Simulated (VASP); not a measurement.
# GePd (Pnma) in VASP: single point with r2SCAN

Aim: the single point of GePd with r2SCAN.

All numbers are computed with VASP 6.6.1; they aren't measurements. Logs are shortened: lines on timing, memory, paths and dates and some standing lists are left out, and cuts for length are marked.

## Step 1: The cell of the first run

It takes space group Pnma (No. 62, orthorhombic). The conventional cell has a = 5.787 Å, b = 3.539 Å, c = 6.286 Å, α = 90.00°, β = 90.00°, γ = 90.00°. Within 3.3 Å of Ge (site symmetry m) lie 6 Pd at 2.49 to 2.64 Å and 2 Ge at 2.94 Å. Within 3.3 Å of Pd (site symmetry m) lie 6 Ge at 2.49 to 2.64 Å and 4 Pd at 2.98 to 2.99 Å.

## Step 2: Single point, r2SCAN

Input file POSCAR:

```
GePd
1.0
    5.7874928084      0.0000000000      0.0000000000
    0.0000000000      3.5393464438      0.0000000000
    0.0000000000      0.0000000000      6.2856325472
Ge Pd
4 4
Direct
    0.8145993924      0.7500000000      0.5767181426
    0.1854006076      0.2500000000      0.4232818574
    0.6854006076      0.2500000000      0.0767181426
    0.3145993924      0.7500000000      0.9232818574
    0.9965670608      0.7500000000      0.1911623070
    0.0034329392      0.2500000000      0.8088376930
    0.5034329392      0.2500000000      0.6911623070
    0.4965670608      0.7500000000      0.3088376930
```

Input file INCAR.step1:

```
SYSTEM = GePd
PREC = Accurate
ENCUT = 520
ISMEAR = 0
SIGMA = 0.1
LREAL = .False.
LASPH = .True.
NELM = 80
NBANDS = 58
GGA = PE
ALGO = Normal
EDIFF = 1E-4
LWAVE = .True.
LCHARG = .False.
```

Input file INCAR.step2:

```
SYSTEM = GePd
PREC = Accurate
ENCUT = 520
EDIFF = 1E-6
ISMEAR = 0
SIGMA = 0.1
LREAL = .False.
LASPH = .True.
NELM = 80
ALGO = Normal
ISIF = 2
LWAVE = .False.
LCHARG = .True.
METAGGA = R2SCAN
LMIXTAU = .True.
LELF = .True.
LVHAR = .True.
NBANDS = 58
ISTART = 1
```

Input file KPOINTS:

```
Automatic mesh
0
Gamma
  4 6 4
  0 0 0
```

Potentials or basis: VASP PAW PBE potentials, release 64 (Ge_d, Pd).

Started as:

```
cat potpaw_PBE.64/Ge_d/POTCAR potpaw_PBE.64/Pd/POTCAR > POTCAR
cp INCAR.step1 INCAR
mpirun -np 1 vasp_std > vasp.out
cp INCAR.step2 INCAR
mpirun -np 1 vasp_std > vasp.out
```

OUTCAR:

```text
SYSTEM = GePd
   PREC = Accurate
   ENCUT = 520
   EDIFF = 1E-6
   ISMEAR = 0
   LREAL = .False.
   LASPH = .True.
   NELM = 80
   ISIF = 2
   METAGGA = R2SCAN
   ISTART = 1

 ion  position               nearest neighbor table
   1  0.815  0.750  0.577-   8 2.49   6 2.54   6 2.54   7 2.63   7 2.63   5 2.64
   2  0.185  0.250  0.423-   7 2.49   5 2.54   5 2.54   8 2.63   8 2.63   6 2.64
   3  0.685  0.250  0.077-   6 2.49   8 2.54   8 2.54   5 2.63   5 2.63   7 2.64
   4  0.315  0.750  0.923-   5 2.49   7 2.54   7 2.54   6 2.63   6 2.63   8 2.64
   5  0.997  0.750  0.191-   4 2.49   2 2.54   2 2.54   3 2.63   3 2.63   1 2.64   6 2.98   6 2.98
                             8 2.99   8 2.99
   6  0.003  0.250  0.809-   3 2.49   1 2.54   1 2.54   4 2.63   4 2.63   2 2.64   5 2.98   5 2.98
                             7 2.99   7 2.99
   7  0.503  0.250  0.691-   2 2.49   4 2.54   4 2.54   1 2.63   1 2.63   3 2.64   8 2.98   8 2.98
                             6 2.99   6 2.99
   8  0.497  0.750  0.309-   1 2.49   3 2.54   3 2.54   2 2.63   2 2.63   4 2.64   7 2.98   7 2.98
                             5 2.99   5 2.99

  LATTYP: Found a simple orthorhombic cell.
 ALAT       =     3.5393464438
 B/A-ratio  =     1.6351868630
 C/A-ratio  =     1.7759302874

  Lattice vectors:

 A1 = (   0.0000000000,  -3.5393464438,   0.0000000000)
 A2 = (   5.7874928084,   0.0000000000,   0.0000000000)
 A3 = (   0.0000000000,   0.0000000000,   6.2856325472)

Analysis of symmetry for initial positions (statically):
=====================================================================
 Subroutine PRICEL returns:
 Original cell was already a primitive cell.

 Routine SETGRP: Setting up the symmetry group for a
 simple orthorhombic supercell.

 Subroutine GETGRP returns: Found  8 space group operations
 (whereof  2 operations were pure point group operations)
 out of a pool of  8 trial point group operations.

The static configuration has the point symmetry S_2 .
 The point group associated with its full space group is D_2h.

Analysis of symmetry for dynamics (positions and initial velocities):
=====================================================================
 Subroutine PRICEL returns:
 Original cell was already a primitive cell.

 Routine SETGRP: Setting up the symmetry group for a
 simple orthorhombic supercell.

 Subroutine GETGRP returns: Found  8 space group operations
 (whereof  2 operations were pure point group operations)
 out of a pool of  8 trial point group operations.

The dynamic configuration has the point symmetry S_2 .
 The point group associated with its full space group is D_2h.

 Subroutine INISYM returns: Found  8 space group operations
 (whereof  2 operations are pure point group operations),
 and found     1 'primitive' translations

----------------------------------------------------------------------------------------

                                     Primitive cell

  volume of cell :     128.7545

  direct lattice vectors                    reciprocal lattice vectors
     5.787492808  0.000000000  0.000000000     0.172786392  0.000000000  0.000000000
     0.000000000  3.539346444  0.000000000     0.000000000  0.282538038  0.000000000
     0.000000000  0.000000000  6.285632547     0.000000000  0.000000000  0.159092978

  length of vectors
     5.787492808  3.539346444  6.285632547     0.172786392  0.282538038  0.159092978

  position of ions in fractional coordinates (direct lattice)
     0.814599392  0.750000000  0.576718143
     0.185400608  0.250000000  0.423281857
     0.685400608  0.250000000  0.076718143
     0.314599392  0.750000000  0.923281857
     0.996567061  0.750000000  0.191162307
     0.003432939  0.250000000  0.808837693
     0.503432939  0.250000000  0.691162307
     0.496567061  0.750000000  0.308837693

  ion indices of the primitive-cell ions
   primitive index   ion index
                 1           1
                 2           2
                 3           3
                 4           4
                 5           5
                 6           6
                 7           7
                 8           8

----------------------------------------------------------------------------------------

 KPOINTS: Automatic mesh

Automatic generation of k-mesh.
 Grid dimensions read from file:
 generate k-points for:    4    6    4

 Generating k-lattice:

  Cartesian coordinates                     Fractional coordinates (reciprocal lattice)
     0.043196598  0.000000000  0.000000000     0.250000000  0.000000000  0.000000000
     0.000000000  0.047089673  0.000000000     0.000000000  0.166666667  0.000000000
     0.000000000  0.000000000  0.039773244     0.000000000  0.000000000  0.250000000

  Length of vectors
     0.043196598  0.047089673  0.039773244

  Shift w.r.t. Gamma in fractional coordinates (k-lattice)
     0.000000000  0.000000000  0.000000000

 Subroutine IBZKPT returns following result:
 ===========================================

 Found     36 irreducible k-points:

 Following reciprocal coordinates:
            Coordinates               Weight
  0.000000  0.000000  0.000000      1.000000
  0.250000  0.000000  0.000000      2.000000
  0.500000  0.000000  0.000000      1.000000
  0.000000  0.166667  0.000000      2.000000
  0.250000  0.166667  0.000000      4.000000
  0.500000  0.166667  0.000000      2.000000
[... 16 lines left out ...]
  0.250000  0.500000  0.250000      4.000000
  0.500000  0.500000  0.250000      2.000000
 [... further k-points ...]
   k-points           NKPTS =     36   k-points in BZ     NKDIM =     36   number of bands    NBANDS=     58
   number of dos      NEDOS =    301   number of ions     NIONS =      8
   total plane-waves  NPLWV =  64512
   dimension x,y,z NGX =    48 NGY =   28 NGZ =   48
   dimension x,y,z NGXF=    96 NGYF=   56 NGZF=   96
   ions per type =               4   4
   NGX,Y,Z   is equivalent  to a cutoff of  13.79, 13.15, 12.70 a.u.
   NGXF,Y,Z  is equivalent  to a cutoff of  27.58, 26.30, 25.39 a.u.
 SYSTEM =  GePd
   PREC   = accura    normal or accurate (medium, high low for compatibility)
   ISTART =      1    job   : 0-new  1-cont  2-samecut
   ICHARG =      0    charge: 1-file 2-atom 10-const
   ISPIN  =      1    spin polarized calculation?
   LNONCOLLINEAR =      F non collinear calculations
   LSORBIT =      F    spin-orbit coupling
   LASPH  =      T    aspherical Exc in radial PAW
   ENCUT  =  520.0 eV  38.22 Ry    6.18 a.u.  10.76  6.58 11.69*2*pi/ulx,y,z
   NELM   =     80;   NELMIN=  2; NELMDL=  0     # of ELM steps
   EDIFF  = 0.1E-05   stopping-criterion for ELM
   LREAL  =      F    real-space projection
   EDIFFG = 0.1E-04   stopping-criterion for IOM
   NSW    =      0    number of steps for IOM
   IBRION =     -1    ionic relax: 0-MD 1-quasi-New 2-CG
   NFREE  =      0    steps in history (QN), initial steepest desc. (CG)
   ISIF   =      2    stress and relaxation
   ISYM   =      2    0-nonsym 1-usesym 2-fastsym
   POTIM  = 0.5000    time-step for ionic-motion
   TEBEG  =    0.0;   TEEND  =   0.0 temperature during run
   PSTRESS=    0.0 pullay stress
   NELECT =      96.0000    total number of electrons
   NUPDOWN=      -1.0000    fix difference up-down
   EMIN   =  10.00;   EMAX   =-10.00  energy-range for DOS
   EFERMI =   0.00;   METHOD = LEGACY
   ISMEAR =     0;   SIGMA  =   0.10  broadening in eV -4-tet -1-fermi 0-gaus
   EFERMI_NEDOS =   21; number of points for ismear=-14 and -15
   IALGO  =     38    algorithm
   IMIX   =      4    mixing-type and parameters
     AMIX     =   0.40;   BMIX     =  1.00
     AMIX_MAG =   1.60;   BMIX_MAG =  1.00
  volume/ion in A,a.u.               =      16.09       108.61
  Fermi-wavevector in a.u.,A,eV,Ry     =   1.484492  2.805282 29.983365  2.203715
  Thomas-Fermi vector in A             =   2.598022
   LORBIT       =      0    0 simple, 1 ext, 2 COOP (PROOUT), +10 PAW based schemes
   METAGGA = R2SCAN    functional components
   LHFCALC =     F    Hartree Fock is set to
   AEXX    =    0.0000 exact exchange contribution
   IVDW    =     0    specifies the selected vdW correction
   LEPSILON=     F    determine dielectric tensor
   LRPA    =     F    only Hartree local field effects (RPA)
 non-spin polarized calculation
 Gauss-broadening in eV      SIGMA  =   0.10
  energy-cutoff  :      520.00
  volume of cell :      128.75
 maximum number of plane-waves:      3500
 NGX is ok and might be reduce to    48
   NGX = 21   NGY = 13   NGZ = 23

 number of electron      95.9999957 magnetization

 Free energy of the ion-electron system (eV)
  ---------------------------------------------------
  ext. energy  EPLUGINS =         0.00000000
  ---------------------------------------------------
  free energy    TOTEN  =      -150.77179840 eV

  energy without entropy =     -150.76967740  energy(sigma->0) =     -150.77073790

 E-fermi :   9.0177     XC(G=0): -13.3913

 val. band max:        8.9185717844   @ k =   0.0000   0.3333   0.0000
 cond. band min:       9.1509664982   @ k =   0.2500   0.5000   0.2500
 fundamental gap:      0.2323947138
 Fermi energy:         9.0176505594

 k-point     1 :       0.0000    0.0000    0.0000
  band No.  band energies     occupation
      1     -16.7667      2.00000
      2     -16.7627      2.00000
      3     -16.7503      2.00000
      4     -16.7471      2.00000
      5     -16.7224      2.00000
      6     -16.7151      2.00000
[... 50 lines left out ...]
     57      15.3247      0.00000
     58      15.6313      0.00000

 k-point     2 :       0.2500    0.0000    0.0000
  band No.  band energies     occupation
      1     -16.7658      2.00000
      2     -16.7630      2.00000
      3     -16.7492      2.00000
      4     -16.7469      2.00000
      5     -16.7217      2.00000
      6     -16.7156      2.00000
[... 50 lines left out ...]
     57      14.9034      0.00000
     58      15.8813      0.00000

 k-point     3 :       0.5000    0.0000    0.0000
  band No.  band energies     occupation
      1     -16.7641      2.00000
      2     -16.7641      2.00000
      3     -16.7474      2.00000
      4     -16.7474      2.00000
      5     -16.7187      2.00000
      6     -16.7187      2.00000
[... 1216 lines left out ...]
      3     -16.7499      2.00000
      4     -16.7499      2.00000
      5     -16.7237      2.00000
      6     -16.7237      2.00000
[... 50 lines left out ...]
     57      15.5421      0.00000
     58      15.5421      0.00000

 k-point    24 :       0.5000    0.5000    0.2500
  band No.  band energies     occupation
      1     -16.7503      2.00000
      2     -16.7503      2.00000
      3     -16.7503      2.00000
      4     -16.7503      2.00000
      5     -16.7202      2.00000
      6     -16.7202      2.00000
[... 50 lines left out ...]
     57      15.2020      0.00000
     58      15.2020      0.00000

 [... further k-points ...]

------------------------ aborting loop because EDIFF is reached ----------------------------------------

  FORCE on cell =-STRESS in cart. coord.  units (eV):
  Direction    XX          YY          ZZ          XY          YZ          ZX
  --------------------------------------------------------------------------------------
  -------------------------------------------------------------------------------------
  Total        0.2200035      0.3421386      0.2015595     -0.0000000      0.0000000      0.0000000
  in kB        2.7376485      4.2574550      2.5081370     -0.0000000      0.0000000      0.0000000
  external PRESSURE =       3.1677468 kB  Pullay stress =       0.0000000 kB

 VOLUME and BASIS-vectors are now :
 -----------------------------------------------------------------------------
  energy-cutoff  :      520.00
  volume of cell :      128.75
      direct lattice vectors                 reciprocal lattice vectors
     5.787492808  0.000000000  0.000000000     0.172786392  0.000000000  0.000000000
     0.000000000  3.539346444  0.000000000     0.000000000  0.282538038  0.000000000
     0.000000000  0.000000000  6.285632547     0.000000000  0.000000000  0.159092978

 POSITION                                       TOTAL-FORCE (eV/Angst)
 -----------------------------------------------------------------------------------
      4.71449      2.65451      3.62504         0.032999     -0.000000      0.016966
      1.07300      0.88484      2.66059        -0.032999      0.000000     -0.016966
      3.96675      0.88484      0.48222        -0.032999      0.000000      0.016966
      1.82074      2.65451      5.80341         0.032999     -0.000000     -0.016966
      5.76762      2.65451      1.20158         0.014948      0.000000     -0.004663
      0.01987      0.88484      5.08406        -0.014948      0.000000      0.004663
      2.91361      0.88484      4.34439        -0.014948     -0.000000     -0.004663
      2.87388      2.65451      1.94124         0.014948     -0.000000      0.004663
 -----------------------------------------------------------------------------------
    total drift:                               -0.000000      0.000000      0.000000

  FREE ENERGIE OF THE ION-ELECTRON SYSTEM (eV)
  ---------------------------------------------------
  free  energy   TOTEN  =      -150.7717983992 eV

  energy  without entropy=     -150.7696773958  energy(sigma->0) =     -150.77073790
```

It took 19 min on 1 thread of Oxide Virtual Turin-like, shared host; peak memory 0.35 GiB.

What came out:

```yaml
Free_energy: -150.7718 eV
Pressure: 0.3 GPa
Largest_force: 0.037 eV/Å
Band_gap_on_the_k_mesh: zero (bands 48 and 49 overlap by 1.41 eV)
```

Forces in eV/Å, atoms in the order of the input:
```
Ge   0.033  0.000  0.017
Ge  -0.033  0.000 -0.017
Ge  -0.033  0.000  0.017
Ge   0.033  0.000 -0.017
Pd   0.015  0.000 -0.005
Pd  -0.015  0.000  0.005
Pd  -0.015  0.000 -0.005
Pd   0.015  0.000  0.005
```

Levels at points of the mesh, in eV from the Fermi level:
```csv
k point,band 46,band 47,band 48,band 49,band 50,band 51
"(0.00, 0.00, 0.00)",-1.69,-1.44,-0.41,0.37,0.86,3.89
"(0.50, 0.00, 0.00)",-2.82,0.36,0.36,1.90,1.90,2.64
"(0.00, 0.50, 0.00)",-2.37,-1.32,-1.32,-0.86,-0.86,1.92
"(0.50, 0.50, 0.00)",-1.99,-1.99,-1.99,0.39,0.39,0.39
"(0.00, 0.00, 0.50)",-2.05,-0.52,-0.52,1.54,1.54,2.29
"(0.50, 0.00, 0.50)",-1.59,0.40,0.40,2.26,2.26,2.75
"(0.00, 0.50, 0.50)",-2.26,-2.23,-2.23,0.29,0.29,0.70
"(0.50, 0.50, 0.50)",-2.46,-2.46,-2.46,2.38,2.38,2.38
```

Caveat: the PAW data sets were made with another functional, which shifts forces and pressure a little.
